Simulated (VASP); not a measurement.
# NiAsRh (P4/nmm) in VASP: single point with PBEsol

Aim: the single point of NiAsRh with PBEsol.

Everything below comes from runs of VASP 6.6.1. Logs are shortened: lines on timing, memory, paths and dates and some standing lists are left out, and cuts for length are marked.

## 1. The cell of the first run

Symmetry: P4/nmm, No. 129, tetragonal system. The conventional cell has a = 3.558 Å, b = 3.558 Å, c = 6.103 Å, α = 90.00°, β = 90.00°, γ = 90.00°. Ni (site symmetry -4m2) has 4 As at 2.35 Å and 4 Ni at 2.52 Å and 4 Rh at 2.84 Å within 3.1 Å. Within 3.1 Å of As (site symmetry 4mm) lie 4 Ni at 2.35 Å and 5 Rh at 2.36 to 2.60 Å. Within 3.1 Å of Rh (site symmetry 4mm) lie 5 As at 2.36 to 2.60 Å and 4 Ni at 2.84 Å and 4 Rh at 3.03 Å.

## 2. Single point, PBEsol

Input file POSCAR:

```
NiAsRh
1.0
    3.5580168279      0.0000000000      0.0000000000
    0.0000000000      3.5580168279      0.0000000000
    0.0000000000      0.0000000000      6.1031097877
Ni As Rh
2 2 2
Direct
    0.0000000000      0.0000000000      0.0000000000
    0.5000000000      0.5000000000      0.0000000000
    0.0000000000      0.5000000000      0.2516557148
    0.5000000000      0.0000000000      0.7483442852
    0.0000000000      0.5000000000      0.6383079711
    0.5000000000      0.0000000000      0.3616920289
```

Input file INCAR.step1:

```
SYSTEM = NiAsRh
ALGO     = Fast           ! electronic algorithm
EDIFF    = 1E-6           ! SCF threshold, eV
ENCUT    = 520            ! plane-wave cutoff, eV
GGA      = PS             ! functional
ISIF     = 2              ! what is computed and relaxed
ISMEAR   = 0              ! smearing method
LASPH    = .True.         ! aspherical terms in the spheres
LCHARG   = .True.         ! write CHGCAR
LMAXMIX  = 4              ! l up to which the mixer works
LREAL    = .False.        ! projectors in reciprocal space
LWAVE    = .False.        ! write WAVECAR
NBANDS   = 39             ! bands
NELM     = 60             ! most SCF steps
PREC     = Accurate       ! precision mode
SIGMA    = 0.1            ! smearing width, eV
```

Input file KPOINTS.step1:

```
k-points
0
Gamma
  10 10 6
  0 0 0
```

Input file INCAR.step2:

```
SYSTEM = NiAsRh
ALGO     = Fast           ! electronic algorithm
EDIFF    = 1E-6           ! SCF threshold, eV
ENCUT    = 520            ! plane-wave cutoff, eV
GGA      = PS             ! functional
ICHARG   = 11             ! starting density
ISIF     = 2              ! what is computed and relaxed
ISMEAR   = -5             ! smearing method
LASPH    = .True.         ! aspherical terms in the spheres
LCHARG   = .False.        ! write CHGCAR
LMAXMIX  = 4              ! l up to which the mixer works
LORBIT   = 11             ! projections on sites
LREAL    = .False.        ! projectors in reciprocal space
LWAVE    = .False.        ! write WAVECAR
NBANDS   = 39             ! bands
NEDOS    = 1001           ! points of the DOS
NELM     = 60             ! most SCF steps
PREC     = Accurate       ! precision mode
SIGMA    = 0.1            ! smearing width, eV
```

Input file KPOINTS.step2:

```
k-points
0
Gamma
  15 15 9
  0 0 0
```

Potentials or basis: VASP PAW PBE potentials, release 64 (Ni, As, Rh_pv).

The run is started by

```sh
$ cat potpaw_PBE.64/Ni/POTCAR potpaw_PBE.64/As/POTCAR potpaw_PBE.64/Rh_pv/POTCAR > POTCAR
$ cp INCAR.step1 INCAR
$ cp KPOINTS.step1 KPOINTS
$ mpirun -np 1 vasp_std > vasp.out
$ cp INCAR.step2 INCAR
$ cp KPOINTS.step2 KPOINTS
$ mpirun -np 1 vasp_std > vasp.out
```

OUTCAR:

```text
SYSTEM = NiAsRh
   EDIFF = 1E-6
   ENCUT = 520
   GGA = PS
   ICHARG = 11
   ISIF = 2
   ISMEAR = -5
   LASPH = .True.
   LORBIT = 11
   LREAL = .False.
   NELM = 60
   PREC = Accurate

 ion  position               nearest neighbor table
   1  0.000  0.000  0.000-   3 2.35   4 2.35   3 2.35   4 2.35   2 2.52   2 2.52   2 2.52   2 2.52
                             5 2.84   6 2.84   6 2.84   5 2.84
   2  0.500  0.500  0.000-   3 2.35   4 2.35   4 2.35   3 2.35   1 2.52   1 2.52   1 2.52   1 2.52
                             5 2.84   6 2.84   5 2.84   6 2.84
   3  0.000  0.500  0.252-   1 2.35   2 2.35   1 2.35   2 2.35   5 2.36   6 2.60   6 2.60   6 2.60
                             6 2.60
   4  0.500  0.000  0.748-   1 2.35   2 2.35   2 2.35   1 2.35   6 2.36   5 2.60   5 2.60   5 2.60
                             5 2.60
   5  0.000  0.500  0.638-   3 2.36   4 2.60   4 2.60   4 2.60   4 2.60   1 2.84   2 2.84   2 2.84
                             1 2.84   6 3.03   6 3.03   6 3.03   6 3.03
   6  0.500  0.000  0.362-   4 2.36   3 2.60   3 2.60   3 2.60   3 2.60   1 2.84   1 2.84   2 2.84
                             2 2.84   5 3.03   5 3.03   5 3.03   5 3.03

  LATTYP: Found a simple tetragonal cell.
 ALAT       =     3.5580168279
 C/A-ratio  =     1.7153122323

  Lattice vectors:

 A1 = (   3.5580168279,   0.0000000000,   0.0000000000)
 A2 = (   0.0000000000,   3.5580168279,   0.0000000000)
 A3 = (   0.0000000000,   0.0000000000,   6.1031097877)

Analysis of symmetry for initial positions (statically):
=====================================================================
 Subroutine PRICEL returns:
 Original cell was already a primitive cell.

 Routine SETGRP: Setting up the symmetry group for a
 simple tetragonal supercell.

 Subroutine GETGRP returns: Found 16 space group operations
 (whereof  8 operations were pure point group operations)
 out of a pool of 16 trial point group operations.

The static configuration has the point symmetry D_2d.
 The point group associated with its full space group is D_4h.

Analysis of symmetry for dynamics (positions and initial velocities):
=====================================================================
 Subroutine PRICEL returns:
 Original cell was already a primitive cell.

 Routine SETGRP: Setting up the symmetry group for a
 simple tetragonal supercell.

 Subroutine GETGRP returns: Found 16 space group operations
 (whereof  8 operations were pure point group operations)
 out of a pool of 16 trial point group operations.

The dynamic configuration has the point symmetry D_2d.
 The point group associated with its full space group is D_4h.

 Subroutine INISYM returns: Found 16 space group operations
 (whereof  8 operations are pure point group operations),
 and found     1 'primitive' translations

----------------------------------------------------------------------------------------

                                     Primitive cell

  volume of cell :      77.2622

  direct lattice vectors                    reciprocal lattice vectors
     3.558016828  0.000000000  0.000000000     0.281055444  0.000000000  0.000000000
     0.000000000  3.558016828  0.000000000     0.000000000  0.281055444  0.000000000
     0.000000000  0.000000000  6.103109788     0.000000000  0.000000000  0.163850895

  length of vectors
     3.558016828  3.558016828  6.103109788     0.281055444  0.281055444  0.163850895

  position of ions in fractional coordinates (direct lattice)
     0.000000000  0.000000000  0.000000000
     0.500000000  0.500000000  0.000000000
     0.000000000  0.500000000  0.251655715
     0.500000000  0.000000000  0.748344285
     0.000000000  0.500000000  0.638307971
     0.500000000  0.000000000  0.361692029

  ion indices of the primitive-cell ions
   primitive index   ion index
                 1           1
                 2           2
                 3           3
                 4           4
                 5           5
                 6           6

----------------------------------------------------------------------------------------

 KPOINTS: k-points

Automatic generation of k-mesh.
 Grid dimensions read from file:
 generate k-points for:   15   15    9

 Generating k-lattice:

  Cartesian coordinates                     Fractional coordinates (reciprocal lattice)
     0.018737030  0.000000000  0.000000000     0.066666667  0.000000000  0.000000000
     0.000000000  0.018737030  0.000000000     0.000000000  0.066666667  0.000000000
     0.000000000  0.000000000  0.018205655     0.000000000  0.000000000  0.111111111

  Length of vectors
     0.018737030  0.018737030  0.018205655

  Shift w.r.t. Gamma in fractional coordinates (k-lattice)
     0.000000000  0.000000000  0.000000000

 TETIRR: Found   3013 inequivalent tetrahedra from    12150

 Subroutine IBZKPT returns following result:
 ===========================================

 Found    180 irreducible k-points:

 Following reciprocal coordinates:
            Coordinates               Weight
  0.000000  0.000000  0.000000      1.000000
  0.066667  0.000000  0.000000      4.000000
  0.133333  0.000000  0.000000      4.000000
  0.200000  0.000000  0.000000      4.000000
  0.266667  0.000000  0.000000      4.000000
  0.333333  0.000000  0.000000      4.000000
[... 16 lines left out ...]
  0.266667  0.200000  0.000000      8.000000
  0.333333  0.200000  0.000000      8.000000
 [... further k-points ...]
   k-points           NKPTS =    180   k-points in BZ     NKDIM =    180   number of bands    NBANDS=     39
   number of dos      NEDOS =   1001   number of ions     NIONS =      6
   total plane-waves  NPLWV =  37632
   dimension x,y,z NGX =    28 NGY =   28 NGZ =   48
   dimension x,y,z NGXF=    56 NGYF=   56 NGZF=   96
   ions per type =               2   2   2
   NGX,Y,Z   is equivalent  to a cutoff of  13.08, 13.08, 13.07 a.u.
   NGXF,Y,Z  is equivalent  to a cutoff of  26.17, 26.17, 26.15 a.u.
 SYSTEM =  NiAsRh
   PREC   = accura    normal or accurate (medium, high low for compatibility)
   ISTART =      0    job   : 0-new  1-cont  2-samecut
   ICHARG =     11    charge: 1-file 2-atom 10-const
   ISPIN  =      1    spin polarized calculation?
   LNONCOLLINEAR =      F non collinear calculations
   LSORBIT =      F    spin-orbit coupling
   LASPH  =      T    aspherical Exc in radial PAW
   ENCUT  =  520.0 eV  38.22 Ry    6.18 a.u.   6.62  6.62 11.35*2*pi/ulx,y,z
   NELM   =     60;   NELMIN=  2; NELMDL=  0     # of ELM steps
   EDIFF  = 0.1E-05   stopping-criterion for ELM
   LREAL  =      F    real-space projection
[... 7 lines left out ...]
   TEBEG  =    0.0;   TEEND  =   0.0 temperature during run
   PSTRESS=    0.0 pullay stress
   NELECT =      60.0000    total number of electrons
   NUPDOWN=      -1.0000    fix difference up-down
   EMIN   =  10.00;   EMAX   =-10.00  energy-range for DOS
   EFERMI =   0.00;   METHOD = LEGACY
   ISMEAR =    -5;   SIGMA  =   0.10  broadening in eV -4-tet -1-fermi 0-gaus
   EFERMI_NEDOS =   21; number of points for ismear=-14 and -15
   IALGO  =     68    algorithm
   IMIX   =      4    mixing-type and parameters
     AMIX     =   0.40;   BMIX     =  1.00
     AMIX_MAG =   1.60;   BMIX_MAG =  1.00
  volume/ion in A,a.u.               =      12.88        86.90
  Fermi-wavevector in a.u.,A,eV,Ry     =   1.504768  2.843599 30.808032  2.264326
  Thomas-Fermi vector in A             =   2.615704
   LORBIT       =     11    0 simple, 1 ext, 2 COOP (PROOUT), +10 PAW based schemes
   GGA     = PS    functional components
   LHFCALC =     F    Hartree Fock is set to
   AEXX    =    0.0000 exact exchange contribution
   IVDW    =     0    specifies the selected vdW correction
   LEPSILON=     F    determine dielectric tensor
   LRPA    =     F    only Hartree local field effects (RPA)
 non-spin polarized calculation
 RMM-DIIS sequential band-by-band and
 Fermi weights with tetrahedron method with Bloechl corrections
  energy-cutoff  :      520.00
  volume of cell :       77.26
 maximum number of plane-waves:      2107
 NGX is ok and might be reduce to    28

 number of electron      60.0000013 magnetization

 Free energy of the ion-electron system (eV)
  ---------------------------------------------------
  ext. energy  EPLUGINS =         0.00000000
  ---------------------------------------------------
  free energy    TOTEN  =       -41.41104766 eV

  energy without entropy =      -41.41104766  energy(sigma->0) =      -41.41104766

 E-fermi :  10.6208     XC(G=0): -13.1957

 val. band max:       10.7070297039   @ k =   0.2000   0.2000   0.3333
 cond. band min:      10.5480949277   @ k =   0.2000   0.2000   0.2222
 fundamental gap:     -0.1589347762
 Fermi energy:        10.6207754485

 k-point     1 :       0.0000    0.0000    0.0000
  band No.  band energies     occupation
      1     -35.8777      2.00000
      2     -35.8233      2.00000
      3     -35.6721      2.00000
      4     -35.6721      2.00000
      5     -35.6042      2.00000
      6     -35.6042      2.00000
[... 31 lines left out ...]
     38      17.3717      0.00000
     39      17.4518      0.00000

 k-point     2 :       0.0667    0.0000    0.0000
  band No.  band energies     occupation
      1     -35.8773      2.00000
      2     -35.8244      2.00000
      3     -35.6716      2.00000
      4     -35.6713      2.00000
      5     -35.6054      2.00000
      6     -35.6048      2.00000
[... 913 lines left out ...]
     38      18.3126      0.00000
     39      18.8937      0.00000

 k-point    24 :       0.3333    0.2000    0.0000
  band No.  band energies     occupation
      1     -35.8651      2.00000
      2     -35.8439      2.00000
      3     -35.6830      2.00000
      4     -35.6521      2.00000
      5     -35.6333      2.00000
      6     -35.6102      2.00000
[... 31 lines left out ...]
     38      18.0561      0.00000
     39      18.9651      0.00000

 [... further k-points ...]

------------------------ aborting loop because EDIFF is reached ----------------------------------------

  FORCE on cell =-STRESS in cart. coord.  units (eV):
  Direction    XX          YY          ZZ          XY          YZ          ZX
  --------------------------------------------------------------------------------------
  -------------------------------------------------------------------------------------
  Total       -0.1566991     -0.1566991      0.0682106      0.0000000      0.0000000      0.0000000
  in kB       -3.2494494     -3.2494494      1.4144749      0.0000000      0.0000000      0.0000000
  external PRESSURE =      -1.6948080 kB  Pullay stress =       0.0000000 kB

 VOLUME and BASIS-vectors are now :
 -----------------------------------------------------------------------------
  energy-cutoff  :      520.00
  volume of cell :       77.26
      direct lattice vectors                 reciprocal lattice vectors
     3.558016828  0.000000000  0.000000000     0.281055444  0.000000000  0.000000000
     0.000000000  3.558016828  0.000000000     0.000000000  0.281055444  0.000000000
     0.000000000  0.000000000  6.103109788     0.000000000  0.000000000  0.163850895

 POSITION                                       TOTAL-FORCE (eV/Angst)
 -----------------------------------------------------------------------------------
      0.00000      0.00000      0.00000         0.000000     -0.000000      0.000000
      1.77901      1.77901      0.00000         0.000000      0.000000      0.000000
      0.00000      1.77901      1.53588         0.000000      0.000000      0.026617
      1.77901      0.00000      4.56723         0.000000      0.000000     -0.026617
      0.00000      1.77901      3.89566        -0.000000      0.000000      0.011134
      1.77901      0.00000      2.20745         0.000000      0.000000     -0.011134
 -----------------------------------------------------------------------------------
    total drift:                                0.000000      0.000000      0.000000

  FREE ENERGIE OF THE ION-ELECTRON SYSTEM (eV)
  ---------------------------------------------------
  free  energy   TOTEN  =       -41.4110476618 eV

  energy  without entropy=      -41.4110476618  energy(sigma->0) =      -41.41104766

 total charge

# of ion       s       p       d       tot
------------------------------------------
    1        0.442   0.578   8.525   9.546
    2        0.442   0.578   8.525   9.546
    3        1.171   1.523   0.152   2.846
    4        1.171   1.523   0.152   2.846
    5        0.287   6.241   7.347  13.875
    6        0.287   6.241   7.347  13.875
--------------------------------------------------
tot          3.799  16.685  32.049  52.534
```

Run time: 5.6 min. Hardware: 1 thread of AMD EPYC 9R45 (Zen 5), shared host; peak memory 0.52 GiB.

What came out:

- Valence electrons inside the program's atomic spheres: Ni 9.55; As 2.85; Rh 13.88

Caveat: the PAW data sets were made with another functional, which shifts forces and pressure a little. Spin polarisation is off, so any magnetic state and its effect on volume and gap are missing.
